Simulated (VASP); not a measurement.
# MnSb with SCAN: from relaxation to properties

Wanted: the relaxed cell of MnSb and its properties. The steps: magnetic order: ferromagnetic, magnetic order: antiferromagnetic within the cell, magnetic order: antiferromagnetic, q = (0, 0, 1/2), magnetic order: antiferromagnetic, q = (1/2, 1/2, 1/2), magnetic order: antiferromagnetic, q = (1/2, 1/2, 0), the orders side by side, relaxing cell and atoms (SCAN), second relaxation, single point with fields (SCAN), bands along the symmetry lines (SCAN), density of states (SCAN) and electric field gradients (SCAN). The start is a cell from a database of measured crystal structures.

Calculated with VASP 6.6.1; SCAN, spin-polarised from a ferromagnetic start; plane waves and PAW (Mn_pv, Sb), in the first sound run; inputs show where later runs differ.

This is a report of a sequence of runs, with most program output left out.

**1. The structure**

It takes space group P6_3/mmc (No. 194, hexagonal). The conventional cell has a = 4.120 Å, b = 4.120 Å, c = 5.784 Å, α = 90.00°, β = 90.00°, γ = 120.00°. Mn has 6 Sb at 2.78 Å and 2 Mn at 2.89 Å nearest. Nearest to Sb lie 6 Mn at 2.78 Å. Farther neighbours are not listed.

Structure file:

```xyz
4
Lattice="4.1200 0.0000 0.0000 -2.0600 3.5680 0.0000 0.0000 0.0000 5.7840" Properties=species:S:1:pos:R:3 pbc="T T T"
Mn    0.0000    0.0000    0.0000
Mn    0.0000    0.0000    2.8920
Sb    0.0000    2.3787    1.4460
Sb    2.0600    1.1893    4.3380
```

**2. Magnetic order: ferromagnetic**

The properties of a magnet depend on its order, so a few collinear patterns are compared first on the cell as listed, beginning with all moments parallel. SCAN adds the kinetic-energy density; it is numerically more delicate than r2SCAN.

Input file INCAR:

```
SYSTEM = MnSb
PREC = Accurate
ENCUT = 400
EDIFF = 1E-06
NELM = 100
ISMEAR = 0
SIGMA = 0.05
LREAL = .FALSE.
ALGO = Normal
METAGGA = SCAN
LASPH = .TRUE.
NBANDS = 31
ISPIN = 2
MAGMOM = 4 4 0 0
LMAXMIX = 4
LORBIT = 11
LWAVE = .FALSE.
LCHARG = .FALSE.
KPAR = 8
ISIF = 2
```

Input file POSCAR:

```
MnSb
1.0
    4.1200000000      0.0000000000      0.0000000000
   -2.0600000000      3.5680246636      0.0000000000
    0.0000000000      0.0000000000      5.7840000000
Mn Sb
2 2
Direct
    0.0000000000      0.0000000000      0.0000000000
    0.0000000000      0.0000000000      0.5000000000
    0.3333333333      0.6666666667      0.2500000000
    0.6666666667      0.3333333333      0.7500000000
```

Input file KPOINTS:

```
Automatic mesh
0
Gamma
6 6 4
0 0 0
```

Potentials, in the order of the species: Mn_pv and Sb (PBE family, release 64).

Run with:

```
mpirun -np 8 vasp_std
```

It took 44 s on 8 MPI ranks of AMD EPYC 9R45, shared host; peak memory 1.9 GiB; 5.8 min of CPU time.

The k-mesh is coarse for a metal. The PAW data sets were made with PBE, which is usual practice but a small mismatch for other functionals.

This step gave:

```yaml
scf_cycles: 18
electrons: 36
bands: 31
irreducible_k_points: 21
symmetry_operations: 24
free_energy_toten: -112.2760 eV
energy_at_zero_smearing: -112.2753 eV
fermi_energy: 7.918 eV
pressure: -1.001 GPa
moment_of_the_cell_from_the_last_line_of_the_log: 7.320 μB
metallic: yes
```

Spin moment in the PAW sphere by atom:

| atom | spin moment in the PAW sphere (μB) |
| --- | --- |
| Mn1 | 3.77 |
| Mn2 | 3.77 |
| Sb3 | -0.16 |
| Sb4 | -0.16 |

The run ends ferromagnetic with a largest moment of 3.77 μB, and the mesh shows no gap.

**3. Magnetic order: antiferromagnetic within the cell**

This step: SCAN, spin-polarised from an antiferromagnetic start; plane waves and PAW (Mn_pv, Sb) (VASP 6.6.1).

Next, a pattern with opposite moments.

INCAR: that of step 2 with these lines changed.

```diff
@@ -11,5 +11,5 @@
 LASPH = .TRUE.
-NBANDS = 31
+NBANDS = 26
 ISPIN = 2
-MAGMOM = 4 4 0 0
+MAGMOM = 4 -4 0 0
 LMAXMIX = 4
```

POSCAR is that of step 2.

KPOINTS is that of step 2.

Run with:

```
mpirun -np 8 vasp_std
```

Elapsed: 42 s, on 8 MPI ranks; peak memory 1.9 GiB.

This step gave:

* SCF cycles: 19
* bands: 26
* free energy (TOTEN): -111.9874 eV
* energy at zero smearing: -111.9845 eV
* Fermi energy: 7.712 eV
* pressure: -1.296 GPa

Spin moment in the PAW sphere by atom:

| atom | spin moment in the PAW sphere (μB) |
| --- | --- |
| Mn1 | 3.76 |
| Mn2 | -3.76 |
| Sb3 | 0.00 |
| Sb4 | 0.00 |

The energy lies +72.7 meV an atom from the first pattern. The run ends antiferromagnetic with a largest moment of 3.76 μB, and the mesh shows no gap.

**4. Magnetic order: antiferromagnetic, q = (0, 0, 1/2)**

System of this step: MnSb. Symmetry: P6_3/mmc, No. 194, hexagonal system. Conventional cell: a = 4.120 Å, b = 4.120 Å, c = 5.784 Å, α = 90.00°, β = 90.00°, γ = 120.00°. Nearest to Mn lie 6 Sb at 2.78 Å and 2 Mn at 2.89 Å. Nearest to Sb lie 6 Mn at 2.78 Å. Farther neighbours are not listed.

Next, a pattern with opposite moments, which needs a doubled cell; q is given in the reciprocal vectors of the primitive cell.

INCAR: that of step 3 with these lines changed.

```diff
@@ -11,5 +11,5 @@
 LASPH = .TRUE.
-NBANDS = 26
+NBANDS = 48
 ISPIN = 2
-MAGMOM = 4 -4 0 0
+MAGMOM = 4 -4 4 -4 0 0 0 0
 LMAXMIX = 4
```

Input file POSCAR:

```
MnSb
1.0
    4.1200000000      0.0000000000      0.0000000000
   -2.0600000000      3.5680246636      0.0000000000
    0.0000000000      0.0000000000     11.5680000000
Mn Sb
4 4
Direct
    0.0000000000      0.0000000000      0.0000000000
    0.0000000000      0.0000000000      0.5000000000
    0.0000000000      0.0000000000      0.2500000000
    0.0000000000      0.0000000000      0.7500000000
    0.3333333333      0.6666666667      0.1250000000
    0.3333333333      0.6666666667      0.6250000000
    0.6666666667      0.3333333333      0.3750000000
    0.6666666667      0.3333333333      0.8750000000
```

Input file KPOINTS:

```
Automatic mesh
0
Gamma
6 6 2
0 0 0
```

Run with:

```
mpirun -np 8 vasp_std
```

Run time: 1.8 min. Hardware: 8 MPI ranks; peak memory 2.9 GiB.

This step gave:

```yaml
scf_cycles: 22
electrons: 72
bands: 48
irreducible_k_points: 14
symmetry_operations: 12
free_energy_toten: -224.3056 eV
energy_at_zero_smearing: -224.3026 eV
fermi_energy: 7.898 eV
pressure: -1.127 GPa
```

Spin moment in the PAW sphere by atom:

| atom | spin moment in the PAW sphere (μB) |
| --- | --- |
| Mn1 | 3.79 |
| Mn2 | -3.79 |
| Mn3 | 3.79 |
| Mn4 | -3.79 |
| Sb5 | -0.15 |
| Sb6 | 0.15 |
| Sb7 | 0.00 |
| Sb8 | 0.00 |

Force by atom:

| atom | x (eV/Å) | y (eV/Å) | z (eV/Å) | size |
| --- | --- | --- | --- | --- |
| Mn1 | 0.000 | 0.000 | -0.319 | 0.319 |
| Mn2 | 0.000 | 0.000 | -0.319 | 0.319 |
| Mn3 | 0.000 | 0.000 | 0.319 | 0.319 |
| Mn4 | 0.000 | 0.000 | 0.319 | 0.319 |
| Sb5 | 0.000 | 0.000 | 0.000 | 0.000 |
| Sb6 | 0.000 | 0.000 | 0.000 | 0.000 |
| Sb7 | 0.000 | 0.000 | 0.000 | 0.000 |
| Sb8 | 0.000 | 0.000 | 0.000 | 0.000 |

The energy lies +31.0 meV an atom from the first pattern. The run ends antiferromagnetic with a largest moment of 3.79 μB, and the mesh shows no gap.

**5. Magnetic order: antiferromagnetic, q = (1/2, 1/2, 1/2)**

INCAR is that of step 4.

Input file POSCAR:

```
MnSb
1.0
    8.2400000000      0.0000000000      0.0000000000
    2.0600000000      3.5680246636      0.0000000000
    4.1200000000      0.0000000000      5.7840000000
Mn Sb
4 4
Direct
    0.0000000000      0.0000000000      0.0000000000
    0.5000000000      0.0000000000      0.0000000000
    0.7500000000      0.0000000000      0.5000000000
    0.2500000000      0.0000000000      0.5000000000
    0.7083333333      0.6666666667      0.2500000000
    0.2083333333      0.6666666667      0.2500000000
    0.7916666667      0.3333333333      0.7500000000
    0.2916666667      0.3333333333      0.7500000000
```

Input file KPOINTS:

```
Automatic mesh
0
Gamma
6 6 6
0 0 0
```

Run with:

```
mpirun -np 8 vasp_std
```

Wall time 4.7 min (8 MPI ranks); peak memory 4.5 GiB.

This step gave:

- SCF cycles: 19
- irreducible k-points: 46
- symmetry operations: 4
- free energy (TOTEN): -224.0522 eV
- energy at zero smearing: -224.0494 eV
- Fermi energy: 7.771 eV
- pressure: -0.2157 GPa

Spin moment in the PAW sphere by atom:

| atom | spin moment in the PAW sphere (μB) |
| --- | --- |
| Mn1 | 3.77 |
| Mn2 | -3.77 |
| Mn3 | 3.77 |
| Mn4 | -3.77 |
| Sb5 | -0.06 |
| Sb6 | 0.06 |
| Sb7 | 0.00 |
| Sb8 | 0.00 |

Force by atom:

| atom | x (eV/Å) | y (eV/Å) | z (eV/Å) | size |
| --- | --- | --- | --- | --- |
| Mn1 | -0.157 | 0.091 | -0.120 | 0.218 |
| Mn2 | -0.157 | 0.091 | -0.120 | 0.218 |
| Mn3 | -0.157 | 0.091 | 0.120 | 0.218 |
| Mn4 | -0.157 | 0.091 | 0.120 | 0.218 |
| Sb5 | 0.083 | -0.048 | 0.000 | 0.096 |
| Sb6 | 0.083 | -0.048 | 0.000 | 0.096 |
| Sb7 | 0.231 | -0.133 | 0.000 | 0.267 |
| Sb8 | 0.231 | -0.133 | 0.000 | 0.267 |

The energy lies +62.7 meV an atom from the first pattern. The run ends antiferromagnetic with a largest moment of 3.77 μB, and the mesh shows no gap.

**6. Magnetic order: antiferromagnetic, q = (1/2, 1/2, 0)**

INCAR is that of step 5.

Input file POSCAR:

```
MnSb
1.0
    8.2400000000      0.0000000000      0.0000000000
    2.0600000000      3.5680246636      0.0000000000
    0.0000000000      0.0000000000      5.7840000000
Mn Sb
4 4
Direct
    0.0000000000      0.0000000000      0.0000000000
    0.5000000000      0.0000000000      0.0000000000
    0.0000000000      0.0000000000      0.5000000000
    0.5000000000      0.0000000000      0.5000000000
    0.8333333333      0.6666666667      0.2500000000
    0.3333333333      0.6666666667      0.2500000000
    0.1666666667      0.3333333333      0.7500000000
    0.6666666667      0.3333333333      0.7500000000
```

Input file KPOINTS:

```
Automatic mesh
0
Gamma
6 6 4
0 0 0
```

Run with:

```
mpirun -np 8 vasp_std
```

Run time: 4.3 min. Hardware: 8 MPI ranks; peak memory 4.3 GiB; 34 min of CPU time.

Numbers from this step:

| Property | Result |
| --- | --- |
| SCF cycles | 21 |
| irreducible k-points | 48 |
| symmetry operations | 8 |
| free energy (TOTEN) | -223.9646 eV |
| energy at zero smearing | -223.9609 eV |
| Fermi energy | 7.798 eV |
| pressure | -1.810 GPa |

Spin moment in the PAW sphere by atom:

| atom | spin moment in the PAW sphere (μB) |
| --- | --- |
| Mn1 | 3.70 |
| Mn2 | -3.70 |
| Mn3 | 3.70 |
| Mn4 | -3.70 |
| Sb5 | -0.03 |
| Sb6 | 0.03 |
| Sb7 | -0.03 |
| Sb8 | 0.03 |

Force by atom:

| atom | x (eV/Å) | y (eV/Å) | z (eV/Å) | size |
| --- | --- | --- | --- | --- |
| Mn1 | 0.0000 | 0.0000 | 0.0000 | 0.0000 |
| Mn2 | 0.0000 | 0.0000 | 0.0000 | 0.0000 |
| Mn3 | 0.0000 | 0.0000 | 0.0000 | 0.0000 |
| Mn4 | 0.0000 | 0.0000 | 0.0000 | 0.0000 |
| Sb5 | 0.0537 | -0.0310 | 0.0000 | 0.0620 |
| Sb6 | 0.0537 | -0.0310 | 0.0000 | 0.0620 |
| Sb7 | -0.0537 | 0.0310 | 0.0000 | 0.0620 |
| Sb8 | -0.0537 | 0.0310 | 0.0000 | 0.0620 |

The energy lies +73.7 meV an atom from the first pattern. The run ends antiferromagnetic with a largest moment of 3.70 μB, and the mesh shows no gap.

**7. The orders side by side**

This step: collinear orders at SCAN; plane waves and PAW (VASP 6.6.1).

This step runs nothing: it gathers the runs above.

Patterns, by row:

| start | atoms | energy less that of the first (meV/atom) | largest site moment (μB) | end state |
| --- | --- | --- | --- | --- |
| ferromagnetic | 4 | 0 | 3.77 | ferromagnetic |
| antiferromagnetic within the cell | 4 | 72.7 | 3.76 | antiferromagnetic |
| antiferromagnetic, q = (0, 0, 1/2) | 8 | 31 | 3.79 | antiferromagnetic |
| antiferromagnetic, q = (1/2, 1/2, 1/2) | 8 | 62.7 | 3.77 | antiferromagnetic |
| antiferromagnetic, q = (1/2, 1/2, 0) | 8 | 73.7 | 3.7 | antiferromagnetic |

The session goes on in the lowest magnetic state found: ferromagnetic. The next one lies 31.0 meV an atom higher.

**8. Relaxing cell and atoms (SCAN)**

This step: SCAN, spin-polarised from a ferromagnetic start; plane waves and PAW (Mn_pv, Sb) (VASP 6.6.1).

System of this step: MnSb. Symmetry: P6_3/mmc, No. 194, hexagonal system. The conventional cell has a = 4.120 Å, b = 4.120 Å, c = 5.784 Å, α = 90.00°, β = 90.00°, γ = 120.00°. Mn has 6 Sb at 2.78 Å and 2 Mn at 2.89 Å nearest. Nearest to Sb lie 6 Mn at 2.78 Å. Farther neighbours are not listed.

The start need not lie at this functional's minimum. ISIF = 3 frees volume, shape and positions, and EDIFFG sets the threshold on forces and stress at which the search stops.

INCAR: that of step 6 with these lines changed.

```diff
@@ -11,5 +11,5 @@
 LASPH = .TRUE.
-NBANDS = 48
+NBANDS = 31
 ISPIN = 2
-MAGMOM = 4 -4 4 -4 0 0 0 0
+MAGMOM = 3.77 3.77 -0.16 -0.16
 LMAXMIX = 4
@@ -19,2 +19,5 @@
 KPAR = 8
-ISIF = 2
+IBRION = 2
+NSW = 60
+ISIF = 3
+EDIFFG = -0.01
```

Input file POSCAR:

```
MnSb
1.0
    4.1200000000      0.0000000000      0.0000000000
   -2.0600000000      3.5680246636      0.0000000000
    0.0000000000      0.0000000000      5.7840000000
Mn Sb
2 2
Direct
    0.0000000000      0.0000000000      0.0000000000
    0.0000000000      0.0000000000      0.5000000000
    0.3333333333      0.6666666667      0.2500000000
    0.6666666667      0.3333333333      0.7500000000
```

KPOINTS is that of step 6.

Run with:

```
mpirun -np 8 vasp_std
```

Wall time 2.7 min (8 MPI ranks); peak memory 2.1 GiB; 21 min of CPU time.

The magnetic order is the lowest of the few collinear ones that converged above; longer or canted patterns were not tried. The run keeps the 24 symmetry operations of its start, so it cannot find a distortion of lower symmetry.

Relaxation path:

| step | energy less that of the first step (eV) | largest force (eV/Å) | pressure (GPa) | volume (Å³) |
| --- | --- | --- | --- | --- |
| 1 | 0.0000 | 0.0000 | -1.00 | 85.03 |
| 2 | -0.0102 | 0.0000 | 0.36 | 83.40 |
| 3 | -0.0104 | 0.0000 | 0.47 | 83.27 |
| 4 | -0.0137 | 0.0000 | 0.06 | 83.49 |
| 5 | -0.0137 | 0.0000 | 0.04 | 83.50 |

| conventional cell, symmetrised | before | after | change |
| --- | --- | --- | --- |
| a (Å) | 4.120 | 4.130 | +0.2 % |
| b (Å) | 4.120 | 4.130 | +0.2 % |
| c (Å) | 5.784 | 5.653 | -2.3 % |
| volume (Å³/atom) | 21.26 | 20.88 | -1.8 % |

The relaxed structure:

```cif
data_structure
_symmetry_space_group_name_H-M 'P 1'
_symmetry_Int_Tables_number 1
_cell_length_a 4.1298
_cell_length_b 4.1298
_cell_length_c 5.6532
_cell_angle_alpha 90.000
_cell_angle_beta 90.000
_cell_angle_gamma 120.000
_cell_volume 83.50
loop_
_atom_site_label
_atom_site_type_symbol
_atom_site_fract_x
_atom_site_fract_y
_atom_site_fract_z
_atom_site_occupancy
Mn1 Mn 0.00000 0.00000 0.00000 1
Mn2 Mn 0.00000 0.00000 0.50000 1
Sb3 Sb 0.33333 0.66667 0.25000 1
Sb4 Sb 0.66667 0.33333 0.75000 1
```

This step gave:

```yaml
electrons: 36
bands: 31
irreducible_k_points: 21
symmetry_operations: 24
free_energy_toten: -112.2897 eV
energy_at_zero_smearing: -112.2891 eV
fermi_energy: 8.096 eV
pressure: 0.03877 GPa
moment_of_the_cell_from_the_last_line_of_the_log: 7.318 μB
scf_cycles_over_all_ionic_steps: 62
```

Spin moment in the PAW sphere by atom:

| atom | spin moment in the PAW sphere (μB) |
| --- | --- |
| Mn1 | 3.74 |
| Mn2 | 3.74 |
| Sb3 | -0.15 |
| Sb4 | -0.15 |

It ends with forces that vanish by symmetry and a pressure of 0.04 GPa.

**9. Second relaxation**

A relaxation keeps the plane waves of the cell it began with, so it is repeated from the new cell, on a basis made for it.

INCAR is that of step 8.

Input file POSCAR:

```
MnSb
1.0
    4.1298256902      0.0000000000      0.0000000000
   -2.0649128451      3.5765339609      0.0000000000
    0.0000000000      0.0000000000      5.6532159065
Mn Sb
2 2
Direct
    0.0000000000      0.0000000000      0.0000000000
    0.0000000000      0.0000000000      0.5000000000
    0.3333333333      0.6666666667      0.2500000000
    0.6666666667      0.3333333333      0.7500000000
```

KPOINTS is that of step 8.

Run with:

```
mpirun -np 8 vasp_std
```

Wall time 44 s (8 MPI ranks); peak memory 1.9 GiB.

Little changed from the start: no atom moved by 0.005 Å and no cell edge by 0.1 %.

Numbers from this step:

| Item | Value |
| --- | --- |
| free energy (TOTEN) | -112.2859 eV |
| energy at zero smearing | -112.2853 eV |
| pressure | 0.04226 GPa |
| moment of the cell, from the last line of the log | 7.319 μB |
| SCF cycles over all ionic steps | 17 |

It ends with forces that vanish by symmetry and a pressure of 0.04 GPa. The volume moved by under 0.01 %: the run met its threshold at the first step.

**10. Single point with fields (SCAN)**

A single point on the relaxed cell gives a clean self-consistent state, with density, ELF and potential written out.

INCAR: that of step 9 with these lines changed.

```diff
@@ -17,7 +17,5 @@
 LWAVE = .FALSE.
-LCHARG = .FALSE.
-KPAR = 8
-IBRION = 2
-NSW = 60
-ISIF = 3
-EDIFFG = -0.01
+LCHARG = .TRUE.
+ISIF = 2
+LELF = .TRUE.
+LVHAR = .TRUE.
```

POSCAR is that of step 9.

KPOINTS is that of step 9.

Run with:

```
mpirun -np 8 vasp_std
```

Wall time 43 s (8 MPI ranks); peak memory 0.96 GiB; 5.6 min of CPU time.

With spin, VASP writes an ELF for each channel.

This step gave:

```
SCF cycles : 19
bands      : 32
pressure   : 0.02846 GPa
```

Valence electrons inside each PAW sphere by angular momentum. Sphere charges, by row:

| atom | s (e) | p (e) | d (e) | tot (e) |
| --- | --- | --- | --- | --- |
| Mn1 | 0.307 | 6.241 | 4.981 | 11.53 |
| Mn2 | 0.307 | 6.241 | 4.981 | 11.53 |
| Sb3 | 1.129 | 1.311 | 0.042 | 2.481 |
| Sb4 | 1.129 | 1.311 | 0.042 | 2.481 |

Spin density in the ac plane at fractional y = 0.000, with atoms of Mn within 0.2 Å of it.

Values in e/Å³, 19 rows by 14 columns, each cell a mean:
```
4.2 2.7 0.7 0.2 0.0 0.0 0.0 0.0 0.0 0.0 0.1 0.2 1.3 3.3
1.7 1.1 0.3 0.1 0.0 0.0 0.0 0.0 0.0 0.0 0.1 0.1 0.5 1.3
0.2 0.2 0.1 0.0 0.0 0.0 0.0 0.0 0.0 0.0 0.0 0.0 0.1 0.2
0.1 0.0 0.0 0.0 0.0 0.0 0.0 0.0 0.0 0.0 0.0 0.0 0.0 0.0
0.0 0.0 0.0 0.0 0.0 0.0 0.0 0.0 0.0 0.0 0.0 0.0 0.0 0.0
0.1 0.1 0.0 0.0 0.0 0.0 0.0 0.0 0.0 0.0 0.0 0.0 0.0 0.1
0.4 0.2 0.1 0.0 0.0 0.0 0.0 0.0 0.0 0.0 0.0 0.1 0.2 0.3
1.9 1.2 0.3 0.1 0.0 0.0 0.0 0.0 0.0 0.0 0.1 0.1 0.6 1.5
4.8 3.1 0.8 0.2 0.1 0.0 0.0 0.0 0.0 0.0 0.1 0.3 1.5 3.7
5.3 3.5 0.9 0.2 0.1 0.0 0.0 0.0 0.0 0.0 0.1 0.3 1.7 4.1
2.9 1.9 0.5 0.1 0.0 0.0 0.0 0.0 0.0 0.0 0.1 0.2 0.9 2.2
0.7 0.5 0.2 0.1 0.0 0.0 0.0 0.0 0.0 0.0 0.0 0.1 0.2 0.5
0.1 0.1 0.0 0.0 0.0 0.0 0.0 0.0 0.0 0.0 0.0 0.0 0.1 0.1
0.0 0.0 0.0 0.0 0.0 0.0 0.0 0.0 0.0 0.0 0.0 0.0 0.0 0.0
0.0 0.0 0.0 0.0 0.0 0.0 0.0 0.0 0.0 0.0 0.0 0.0 0.0 0.0
0.2 0.1 0.1 0.0 0.0 0.0 0.0 0.0 0.0 0.0 0.0 0.0 0.1 0.1
0.8 0.5 0.2 0.1 0.0 0.0 0.0 0.0 0.0 0.0 0.0 0.1 0.3 0.6
3.5 2.2 0.6 0.2 0.0 0.0 0.0 0.0 0.0 0.0 0.1 0.2 1.1 2.7
5.6 3.6 0.9 0.2 0.1 0.0 0.0 0.0 0.0 0.0 0.1 0.3 1.8 4.3
```
Columns run along a (4.1 Å), rows up along c (5.7 Å). Atoms in or near the plane, at fractional coordinates: Mn at (0.00, 0.00), Mn at (0.00, 0.50).

Electrostatic potential energy in the ac plane at fractional y = 0.000, with atoms of Mn within 0.2 Å of it. With pseudopotentials it is smooth inside the atoms' cores, unlike the true potential.

Values in eV, 19 rows by 14 columns, each cell a mean:
```
-49 -46 -30 -11  -1   1   1   1   1   0  -3 -16 -38 -47
-40 -35 -20  -6  -1   0   0   0   0   0  -2  -9 -27 -37
-19 -14  -5  -1   0  -1  -2  -2  -1   0   0  -2  -8 -16
 -4  -2  -1   0   0  -2  -3  -4  -3  -1   0   0  -1  -3
 -1  -1   1   1   0  -2  -4  -4  -3  -2   0   1   0  -1
 -4  -3  -1   0   0  -2  -3  -4  -3  -1   0   0  -2  -3
-23 -18  -7  -2   0   0  -1  -2  -1   0  -1  -3 -12 -20
-41 -36 -21  -6  -1   0   1   0   1   0  -2 -10 -28 -38
-50 -47 -31 -12  -1   1   2   2   1   0  -4 -18 -39 -49
-50 -48 -33 -13  -1   1   2   2   2   0  -4 -19 -40 -49
-46 -42 -26  -9  -1   1   1   1   1   0  -3 -13 -33 -44
-30 -25 -12  -3  -1   0  -1  -1   0   0  -1  -4 -17 -27
 -9  -7  -2  -1   0  -1  -3  -3  -2  -1   0  -1  -4  -8
 -1  -1   0   1   0  -2  -4  -4  -3  -1   0   1   0  -1
 -1  -1   0   1   0  -2  -4  -4  -3  -1   0   1   0  -1
-12  -9  -3  -1   0  -1  -2  -3  -2  -1   0  -1  -5 -10
-32 -28 -13  -4  -1   0   0  -1   0   0  -1  -5 -20 -29
-48 -44 -28 -10  -1   1   1   1   1   0  -3 -15 -35 -46
-50 -49 -33 -14  -1   1   2   2   2   0  -4 -19 -41 -49
```
Columns run along a (4.1 Å; values clipped at the 3rd and 97th percentile), rows up along c (5.7 Å). Atoms in or near the plane, at fractional coordinates: Mn at (0.00, 0.00), Mn at (0.00, 0.50).

Valence density in the ac plane at fractional y = 0.000, with atoms of Mn within 0.2 Å of it. It is the smooth field of the valence electrons, not physical close to the nuclei.

Values in e/Å³, 19 rows by 14 columns, each cell a mean:
```
13  9  2  0  0  0  0  0  0  0  0  1  4 10
 5  3  1  0  0  0  0  0  0  0  0  0  2  4
 1  1  0  0  0  0  0  0  0  0  0  0  0  1
 0  0  0  0  0  0  0  0  0  0  0  0  0  0
 0  0  0  0  0  0  0  0  0  0  0  0  0  0
 0  0  0  0  0  0  0  0  0  0  0  0  0  0
 1  1  0  0  0  0  0  0  0  0  0  0  0  1
 6  4  1  0  0  0  0  0  0  0  0  0  2  5
14 10  2  0  0  0  0  0  0  0  0  1  5 11
16 11  3  1  0  0  0  0  0  0  0  1  5 12
 9  6  1  0  0  0  0  0  0  0  0  0  3  7
 2  1  0  0  0  0  0  0  0  0  0  0  1  2
 0  0  0  0  0  0  0  0  0  0  0  0  0  0
 0  0  0  0  0  0  0  0  0  0  0  0  0  0
 0  0  0  0  0  0  0  0  0  0  0  0  0  0
 1  0  0  0  0  0  0  0  0  0  0  0  0  0
 3  2  1  0  0  0  0  0  0  0  0  0  1  2
11  7  2  0  0  0  0  0  0  0  0  1  3  8
16 11  3  1  0  0  0  0  0  0  0  1  6 13
```
Columns run along a (4.1 Å), rows up along c (5.7 Å). Atoms in or near the plane, at fractional coordinates: Mn at (0.00, 0.00), Mn at (0.00, 0.50).

In this run the pressure is 0.03 GPa, small enough to go on.

(Part 1 of 2 ends here.)

[Lines on the potential files, build, host, timing and source positions are cut from VASP's logs without a mark.]

[Logs are printed without paths, hosts, clocks, repeated set-up lines and the standing remarks that a program may print on its own settings, such as how far it seeks lower states.]

[Hosts, paths, dates, database ids (printed as entryN), source tags and the programs' standing remarks are cut or masked in the printed files.]

[A measured line is paired with the nearest computed mode of its activity, which favours agreement.]

[In band tables of VASP the shares of atoms and orbitals are scaled to a sum of 1 inside the atoms' spheres.]
